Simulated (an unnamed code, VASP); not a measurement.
# BaZrO3 in two plane-wave programs, part 3 of 3

Aim: how closely do two programs agree when they are given the same cell, functional and k mesh? The cell is taken from a series of runs on this material, whose earlier steps may have relaxed, scaled, displaced or heated it; both programs get it as it stands.

VASP 6.6.1 and the unnamed code.

So far: The starting structure; VASP: zone-centre phonons, LDA.

## 3. The unnamed code: zone-centre phonons, LDA

Level of this step: the unnamed code beside VASP: Kohn-Sham DFT, plane waves, LDA (unnamed code).

The unnamed code runs on its PAW soft_1 files.

The same cell, functional (in two slightly different forms) and mesh now go to the unnamed code, which takes its cutoff from its data sets.

input.yaml reads:

```yaml
crystal:
  lattice:
    - [4.1196822499, 0.0, 0.0]
    - [0.0, 4.1196822499, 0.0]
    - [0.0, 0.0, 4.1196822499]
  atoms:
    - { symbol: O, position: [0.0, 0.5, 0.5] }
    - { symbol: O, position: [0.5, 0.0, 0.5] }
    - { symbol: O, position: [0.5, 0.5, 0.0] }
    - { symbol: Zr, position: [0.5, 0.5, 0.5] }
    - { symbol: Ba, position: [0.0, 0.0, 0.0] }
kpoints:
  mp_grid: { grid: [8, 8, 8] }
hamiltonian:
  xc: lda
  pseudopotentials: { kind: paw, paw: { folder: soft_1 }, xc_functional: pbe }
scf:
  occupations: { method: fixed }
output:
  eigenvalues: true
phonons:
  method: dfpt
  dielectric: true
  rigid_motions: translations
```

On the command line:

```sh
$ dft run input.yaml --threads 8 --pin off --max-ram 16384MiB --backend cpu --events-out ev --progress --plain --runs-dir out
```

Numbers of over 12 decimals in the logs are rounded to 6 here.

The program printed:

```text
Engine: dft, x86_64-unknown-linux-gnu
Pseudopotentials: kind: paw
Pseudopotential: O, paw, valence charge 6, recommended cutoff 420 eV (normal), soft_1/O.paw
Pseudopotential: Zr, paw, valence charge 12, recommended cutoff 420 eV (normal), soft_1/Zr.paw
Pseudopotential: Ba, paw, valence charge 10, recommended cutoff 420 eV (normal), soft_1/Ba.paw
Functional definition: SPW92
  exchange = slater_x
  correlation = pw_c
Crystal: 5 atoms, lattice volume = 69.918 Å³
Basis set: ecut = 420 eV, 1357 PW (Γ), exchange–correlation on 60×60×60 points (8 copies of the dense FFT grid, shifted against one another)
Bands: 25, of which v1, the nominal top of the filled ones, is band 20 counted from 1 (19 counted from 0)
Symmetry: 48 space group operations
k-points: 170 of 512 (irreducible under 2 space group operations, time reversal used)
Non-local potential: O, projectors of the file, l = 0: 2, l = 1: 2, l = 2: 1
Non-local potential: Zr, projectors of the file, l = 0: 3, l = 1: 2, l = 2: 2, l = 3: 1
Non-local potential: Ba, projectors of the file, l = 0: 3, l = 1: 2, l = 2: 2, l = 3: 2
PAW form: soft (Blöchl's): semilocal exchange-correlation on the pseudo side does not see the compensation charge
PAW frozen core: O, regenerated for the run's functional, and the local potential with it (the file was generated under x = pbe(κ = 0.804, μ = 0.219515), c = pbe(β = 0.066725))
PAW frozen core: Zr, regenerated for the run's functional, and the local potential with it (the file was generated under x = pbe(κ = 0.804, μ = 0.219515), c = pbe(β = 0.066725))
PAW frozen core: Ba, regenerated for the run's functional, and the local potential with it (the file was generated under x = pbe(κ = 0.804, μ = 0.219515), c = pbe(β = 0.066725))
PAW one-centre angular grid: O, 110 points (default); XC on 64 Gauss nodes
PAW one-centre angular grid: Zr, 590 points (default); XC on 64 Gauss nodes
PAW one-centre angular grid: Ba, 194 points (default); XC on 64 Gauss nodes
Initial density: superposition of atomic densities (chi_scale 0.1, normalization cell, long waves kept (reshape's long-wave potential 0.00 eV rms))
Initial wavefunctions: pseudopotential atomic-orbital guess
Functional: x = slater, c = lda
SCF iter   1: F=—  HF=-11532.812747 eV  |F-HF|=—  |Δ(HF+E_count)|=         —  Δρ=5.65e-2  dr2=1.52e0  ethr=3.10e-3  ⟨swp⟩=4.9  Hψ=18502  notcnv=0  defer=387
preconditioner: auto → Resta (q_TF=auto, 2.486 Å⁻¹)  ε∞=3.9  [insulator: Δε(μ)=2.775 eV  Ē_g=16.202 eV  n_scr=18 (ndim 8)  ℏωp=27.4 eV  f_vac=0.000  ε∞_Penn≈3.9]
SCF iter   2: F=—  HF=-11532.578423 eV  |F-HF|=—  |Δ(HF+E_count)|=   2.34e-1  Δρ=2.39e-2  dr2=3.81e-1  ethr=3.10e-3  ⟨swp⟩=2.4  Hψ=8144  notcnv=0  defer=319
SCF iter   3: F=—  HF=-11532.544925 eV  |F-HF|=—  |Δ(HF+E_count)|=   3.35e-2  Δρ=1.29e-2  dr2=9.21e-2  ethr=9.53e-4  ⟨swp⟩=2.0  Hψ=6085  notcnv=0  defer=441
SCF iter   4: F=—  HF=-11532.531101 eV  |F-HF|=—  |Δ(HF+E_count)|=   1.38e-2  Δρ=1.74e-3  dr2=1.32e-3  ethr=2.30e-4  ⟨swp⟩=2.7  Hψ=7266  notcnv=0  defer=475
SCF iter   5: F=—  HF=-11532.531476 eV  |F-HF|=—  |Δ(HF+E_count)|=   3.75e-4  Δρ=2.06e-4  dr2=2.05e-5  ethr=3.31e-6  ⟨swp⟩=2.8  Hψ=7077  notcnv=0  defer=492
SCF iter   6: F=—  HF=-11532.531484 eV  |F-HF|=—  |Δ(HF+E_count)|=   8.22e-6  Δρ=3.59e-5  dr2=7.05e-7  ethr=5.13e-8  ⟨swp⟩=2.4  Hψ=6782  notcnv=0  defer=450
SCF iter   7: F=—  HF=-11532.531484 eV  |F-HF|=—  |Δ(HF+E_count)|=   8.92e-8  Δρ=5.55e-6  dr2=2.34e-8  ethr=1.76e-9  ⟨swp⟩=3.0  Hψ=8324  notcnv=0  defer=278
SCF iter   8: F=—  HF=-11532.531484 eV  |F-HF|=—  |Δ(HF+E_count)|=   1.62e-9  Δρ=1.14e-6  dr2=5.82e-10  ethr=5.85e-11  ⟨swp⟩=2.7  Hψ=6988  notcnv=0  defer=278
SCF iter   9: F=-11532.531484 eV  HF=-11532.531484 eV  |F-HF|=1.46e-11  |Δ(HF+E_count)|=  6.55e-11  Δρ=1.95e-7  dr2=2.98e-11  ethr=1.00e-12  ⟨swp⟩=13.3  Hψ=28794  notcnv=0
SCF 1 converged in 9 iterations: F = -11532.531484 eV  dr2 = 2.98e-11
  greatest PAW one-centre occupation: 0.995 electrons in one spin orbital (limit 2), on the Zr atom at site 3 (counted from 0), in its partial waves of l = 0
DFPT response loops at Γ: preconditioner auto → none (the input reference at scf.mixing.eps_inf says where Resta's filter doesn't serve); β = 0.50; Broyden in place of MSR1
SCF converged after 9 iterations
Free energy (F): -11532.531484 eV
Harris-Foulkes:  -11532.531484 eV  (|F-HF|=1.46e-11)
Internal energy: -11532.531484 eV  (E = F + TS)
E sigma→0 (E₀):  -11532.531484 eV
Fermi energy:    10.122355 eV
--- Per-component energies (eV) ---
  E_band       = -73.150072
  E_kinetic    = 987.086359
  E_local      = -1883.889002  (includes V_loc(G=0)·N_el)
  E_nonlocal   = 335.719406
  E_hartree    = 675.658624
  E_xc         = -566.382977
  E_vxc        = -589.160215  (∫ρ·V_xc dr)
  E_paw        = -8341.037408  (= ΣΔE_a)
  E_vpaw       = -274.226095  (= ΣTr[D̂ρ^β])
  E_aug_tail   = 0.002375  (compensation charges beyond the density's cutoff)
  E_ewald      = -2740.632545
  E_core_change = 0.943684  (= ΣΔE_core)
  E_smearing   = -0.000000  (= −TS)
  E_closure    = 0.000000  (closes the sum)
  Σ components = -11532.531484   (vs F -11532.531484, Δ=0.00e0)
--- Band table (eV; the first three rows and the last of 170) ---
  k-point 0: bands = [... 16 lower, 9.0277, 10.0087, 10.0087, 10.0087, 13.3703, 13.3703, 13.3703, 14.8188, ... 1 higher]
  k-point 1: bands = [... 16 lower, 8.9042, 9.5473, 9.9558, 9.9558, 13.4222, 13.7610, 13.7610, 15.0864, ... 1 higher]
  k-point 2: bands = [... 16 lower, 8.6349, 8.8348, 9.8703, 9.8703, 13.5571, 14.6805, 14.6805, 15.7404, ... 1 higher]
  k-point 169: bands = [... 16 lower, 7.6054, 10.1224, 10.1224, 10.1224, 16.3539, 16.3539, 16.3539, 17.5446, ... 1 higher]
--- Phonons (Γ-DFPT): 4 representative perturbations + reference, on 170 of 512 k-points (Σ response iterations 12) ---
  k mesh reduced under 2 symmetry operations, with k and −k counted as one. Each operation leaves every solved perturbation unchanged. A smaller set is not considered because the run solves the response to a homogeneous field
  ASR residual: 1.110e-4 → 0.000e0 eV/Å²; symmetrization residual: 3.989e-6 eV/Å²
  ASR residual per site (eV/Å²): 1.11e-4 1.11e-4 1.11e-4 2.15e-5 1.46e-5
  Γ frequencies (cm⁻¹): 0.00 0.00 0.00 100.49 100.49 100.49 161.94 161.94 161.94 191.54 191.54 191.54 552.79 552.79 552.79
  ε∞ (high-frequency dielectric tensor):
        4.912262     0.000000     0.000000
       -0.000000     4.912262     0.000000
        0.000000     0.000000     4.912262
  ε⁰ (static dielectric tensor: ions relaxed, cell fixed):
       63.775808    -0.000000    -0.000000
       -0.000000    63.775808    -0.000000
       -0.000000    -0.000000    63.775808
  ε⁰ − ε∞ (ionic part):
       58.863547    -0.000000    -0.000000
       -0.000000    58.863547    -0.000000
       -0.000000    -0.000000    58.863547
  softest optical mode at Γ: 100.49 cm⁻¹; the repairs (sum rule, projections) moved no ω² at Γ by more than (1.70 cm⁻¹)²
  Born effective charges Z* (e; rows j = field, columns β = displacement):
    site 0:
        -4.77932    0.00000    0.00000
        -0.00000   -2.04135    0.00000
         0.00000    0.00000   -2.04135
    site 1:
        -2.04135    0.00000   -0.00000
         0.00000   -4.77932   -0.00000
         0.00000    0.00000   -2.04135
    site 2:
        -2.04135   -0.00000   -0.00000
         0.00000   -2.04135    0.00000
         0.00000    0.00000   -4.77932
    site 3:
         6.10388    0.00000    0.00000
         0.00000    6.10388    0.00000
         0.00000    0.00000    6.10388
    site 4:
         2.75815   -0.00000   -0.00000
        -0.00000    2.75815    0.00000
         0.00000    0.00000    2.75815
  Z* charge neutrality: 1.455e-5 e pre-enforcement
  k-mesh period / interband length: 33.0 Å / 1.54 Å = 21.39 at k = (0.0000, 0.0000, 0.0000), direct gap 3.362 eV — 14 or more, which is no proof of convergence
  optical modes at Γ without the LO–TO term, one row a degenerate level:
      ω (cm⁻¹)  modes    IR ((D/Å)²/amu)
[...]
optical modes at Γ + LO–TO along q̂ = [1.0000, 0.0000, 0.0000]:
      ω (cm⁻¹)  modes    IR ((D/Å)²/amu)
[...]
optical modes at Γ + LO–TO along q̂ = [0.0000, 1.0000, 0.0000]:
      ω (cm⁻¹)  modes    IR ((D/Å)²/amu)
[...]
738.92      1            48.5130
  optical modes at Γ + LO–TO along q̂ = [0.0000, 0.0000, 1.0000]:
      ω (cm⁻¹)  modes    IR ((D/Å)²/amu)
        100.49      2            27.6615
        143.07      1             0.1323
        161.94      3             0.0000
        191.54      2            35.2894
        362.66      1             7.0118
        552.79      2            48.3633
        738.92      1            48.5130
```

Wall time 23 s (8 threads of Intel Xeon at 2.60GHz (Ice Lake), shared host); peak memory 1.6 GiB.

## 4. Side by side

Known differences besides the potentials themselves: fixed occupations in the unnamed code, narrow Gaussian smearing in VASP; the cutoff is 420 eV in the unnamed code and 600 eV in VASP; VASP's log shows a relativistic correction to its local exchange, the unnamed code's none. Total energies have different zeros and are not compared.

Both answers:

```
                                     quantity  unnamed  VASP  difference
                                        ε∞ xx    4.91   4.93     -0.31 %
                                        ε∞ yy    4.91   4.93     -0.31 %
                                        ε∞ zz    4.91   4.93     -0.31 %
 Born charge of O1 (mean of the diagonal) (e)   -2.95  -2.95        0.00
Born charge of Zr4 (mean of the diagonal) (e)    6.10   6.12       -0.01
Born charge of Ba5 (mean of the diagonal) (e)    2.76   2.74       +0.01
                   optical mode 1 to 3 (cm⁻¹)   100.5  116.8    -13.94 %
                   optical mode 4 to 6 (cm⁻¹)   161.9  170.2     -4.86 %
                   optical mode 7 to 9 (cm⁻¹)   191.5  195.0     -1.75 %
                 optical mode 10 to 12 (cm⁻¹)   552.8  560.3     -1.34 %
```

Modes are paired by rising frequency, not by their patterns, so a pair may set unlike modes beside each other; they are those without the splitting of longitudinal modes.

## 5. What came out

| Property | Result |
| --- | --- |
| r.m.s. difference of the optical zone-centre modes, each program's sorted by frequency (zone-centre phonons, LDA) | 10 cm⁻¹ |
| difference in optical mode 1 to 3 (zone-centre phonons, LDA) | -13.9 % |

**Reading.** The r.m.s. difference of the optical zone-centre modes, each program's sorted by frequency is 10 cm⁻¹ (zone-centre phonons, LDA). Among the rows given in per cent, the largest difference of the zone-centre phonons, LDA pair is in optical mode 1 to 3, -13.9 %. What causes the difference of the zone-centre phonons, LDA pair stays open here. How closely two codes agree says nothing of how well the functional describes the real material.

[Lines on the potential files, build, host, timing and source positions are cut from VASP's logs without a mark.]

[Logs are printed without paths, hosts, clocks, repeated set-up lines and the standing remarks that a program may print on its own settings, such as how far it seeks lower states.]

[Hosts, paths, dates, database ids (printed as entryN), source tags and the programs' standing remarks are cut or masked in the printed files.]

[VASP runs that did not converge can be left out without a line of their own.]
